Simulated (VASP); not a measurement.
# AlRh (P4/mmm) in VASP: a series of runs, part 2 of 2

VASP 6.6.1. Earlier steps stand in the parts before.

**3. Electric field gradients, r2SCAN (z stretched by -4 % at fixed volume, crystal datasets)**

The input, POSCAR:

```
AlRh
1.0
    3.0387170215      0.0000000000      0.0000000000
    0.0000000000      3.0387170215      0.0000000000
    0.0000000000      0.0000000000      2.8582295712
Al Rh
1 1
Direct
    0.0000000000      0.0000000000      0.0000000000
    0.5000000000      0.5000000000      0.5000000000
```

The input, INCAR.step1:

```
PREC = Accurate ; ENCUT = 520
ISMEAR = -1 ; SIGMA = 0.03
LREAL = False ; LASPH = True
NELM = 100 ; NBANDS = 16
GGA = PE ; ALGO = Normal
EDIFF = 1E-4 ; LWAVE = True
LCHARG = False
```

The input, INCAR.step2:

```
PREC = Accurate ; ENCUT = 520
EDIFF = 1E-8 ; ISMEAR = -1
SIGMA = 0.03 ; LREAL = False
LASPH = True ; NELM = 100
ALGO = Normal ; ISIF = 2
LWAVE = False ; LCHARG = False
METAGGA = R2SCAN ; LMIXTAU = True
LEFG = True ; NBANDS = 16
ISTART = 1
```

The input, KPOINTS:

```
Automatic mesh
0
Gamma
  11 11 11
```

Potentials or basis: VASP PAW PBE potentials, release 64 (Al, Rh_pv).

Launch:

```bash
$ cat potpaw_PBE.64/Al/POTCAR potpaw_PBE.64/Rh_pv/POTCAR > POTCAR
$ cp INCAR.step1 INCAR
$ mpirun -np 1 vasp_std > vasp.out
$ cp INCAR.step2 INCAR
$ mpirun -np 1 vasp_std > vasp.out
```

OUTCAR:

```text
PREC = Accurate
   ENCUT = 520
   EDIFF = 1E-8
   ISMEAR = -1
   LREAL = False
   LASPH = True
   NELM = 100
   ISIF = 2
   METAGGA = R2SCAN
   ISTART = 1

 ion  position               nearest neighbor table
   1  0.000  0.000  0.000-   2 2.58   2 2.58   2 2.58   2 2.58   2 2.58   2 2.58   2 2.58   2 2.58

   2  0.500  0.500  0.500-   1 2.58   1 2.58   1 2.58   1 2.58   1 2.58   1 2.58   1 2.58   1 2.58

  LATTYP: Found a simple tetragonal cell.
 ALAT       =     3.0387170215
 C/A-ratio  =     0.9406040612

  Lattice vectors:

 A1 = (   3.0387170215,   0.0000000000,   0.0000000000)
 A2 = (   0.0000000000,   3.0387170215,   0.0000000000)
 A3 = (   0.0000000000,   0.0000000000,   2.8582295712)

Analysis of symmetry for initial positions (statically):
=====================================================================
 Subroutine PRICEL returns:
 Original cell was already a primitive cell.

 Routine SETGRP: Setting up the symmetry group for a
 simple tetragonal supercell.

[... 646 lines left out ...]
      direct lattice vectors                 reciprocal lattice vectors
     3.038717022  0.000000000  0.000000000     0.329086253  0.000000000  0.000000000
     0.000000000  3.038717022  0.000000000     0.000000000  0.329086253  0.000000000
     0.000000000  0.000000000  2.858229571     0.000000000  0.000000000  0.349866928

 POSITION                                       TOTAL-FORCE (eV/Angst)
 -----------------------------------------------------------------------------------
      0.00000      0.00000      0.00000         0.000000      0.000000      0.000000
      1.51936      1.51936      1.42911         0.000000      0.000000      0.000000
 -----------------------------------------------------------------------------------
    total drift:                                0.000000     -0.000000     -0.000000

  FREE ENERGIE OF THE ION-ELECTRON SYSTEM (eV)
  ---------------------------------------------------
  free  energy   TOTEN  =       -33.1718927453 eV

  energy  without entropy=      -33.1698051317  energy(sigma->0) =      -33.17084894

 Electric field gradients (V/A^2)
---------------------------------------------------------------------
 ion       V_xx      V_yy      V_zz      V_xy      V_xz      V_yz
---------------------------------------------------------------------
   1       0.394     0.394    -0.788     0.000    -0.000    -0.000
   2      33.118    33.118   -66.237     0.000    -0.000     0.000
---------------------------------------------------------------------

 Electric field gradients after diagonalization (V/A^2)
 (convention: |V_zz| > |V_xx| > |V_yy|)
----------------------------------------------------------------------
 ion       V_xx      V_yy      V_zz     asymmetry (V_yy - V_xx)/ V_zz
----------------------------------------------------------------------
   1       0.394     0.394    -0.788       0.000
   2      33.118    33.118   -66.237       0.000
----------------------------------------------------------------------

           NMR quadrupolar parameters

 Cq : quadrupolar parameter    Cq=e*Q*V_zz/h
 eta: asymmetry parameters     (V_yy - V_xx)/ V_zz
 Q  : nuclear electric quadrupole moment in mb (millibarn)
----------------------------------------------------------------------
 ion       Cq(MHz)       eta       Q (mb)
----------------------------------------------------------------------
   1      -0.002       0.000       1.000
   2      -0.160       0.000       1.000
----------------------------------------------------------------------
```

OUTCAR.step1:

```text
PREC = Accurate
   ENCUT = 520
   ISMEAR = -1
   LREAL = False
   LASPH = True
[... 680 lines left out ...]
      0.00000      0.00000      0.00000         0.000000      0.000000      0.000000
      1.51936      1.51936      1.42911         0.000000      0.000000      0.000000
 -----------------------------------------------------------------------------------
    total drift:                                0.000000     -0.000000     -0.000000

  FREE ENERGIE OF THE ION-ELECTRON SYSTEM (eV)
  ---------------------------------------------------
  free  energy   TOTEN  =       -13.1028431915 eV

  energy  without entropy=      -13.1003592551  energy(sigma->0) =      -13.10160122
```

OSZICAR.step1:

```text
N       E                     dE             d eps       ncg     rms          rms(c)
DAV:   1     0.133785825308E+03    0.13379E+03   -0.10504E+04  4072   0.112E+03
DAV:   2    -0.114007996021E+02   -0.14519E+03   -0.13949E+03  4720   0.323E+02
DAV:   3    -0.136003112903E+02   -0.21995E+01   -0.21965E+01  4984   0.424E+01
DAV:   4    -0.136166734976E+02   -0.16362E-01   -0.16362E-01  4912   0.382E+00
DAV:   5    -0.136169614124E+02   -0.28791E-03   -0.28791E-03  5032   0.502E-01    0.102E+01
DAV:   6    -0.132210522817E+02    0.39591E+00   -0.20908E+00  4320   0.165E+01    0.261E+00
DAV:   7    -0.131203801956E+02    0.10067E+00   -0.24350E-01  4352   0.593E+00    0.217E+00
DAV:   8    -0.131031163690E+02    0.17264E-01   -0.18254E-02  4800   0.108E+00    0.239E-01
DAV:   9    -0.131028638531E+02    0.25252E-03   -0.45567E-04  5184   0.184E-01    0.116E-01
DAV:  10    -0.131028431915E+02    0.20662E-04   -0.45033E-05  2920   0.724E-02
   1 F= -.13102843E+02 E0= -.13101601E+02  d E =-.248394E-02
```

Run time: 1.7 min. Hardware: 1 thread of Intel Xeon Platinum 8375C at 2.90GHz (Ice Lake), shared host; peak memory 0.18 GiB.

Results:

- Free energy: -33.1719 eV
- Pressure: 0.9 GPa
- Band gap on the k mesh: none (metal or under the smearing width)

Electric field gradients, principal values (V/Å²):
| atom | Vxx | Vyy | Vzz |
| --- | --- | --- | --- |
| 1 Al | 0.394 | 0.394 | -0.788 |
| 2 Rh | 33.118 | 33.118 | -66.237 |

Caveat: the PAW data sets were made with another functional, which shifts forces and pressure a little.
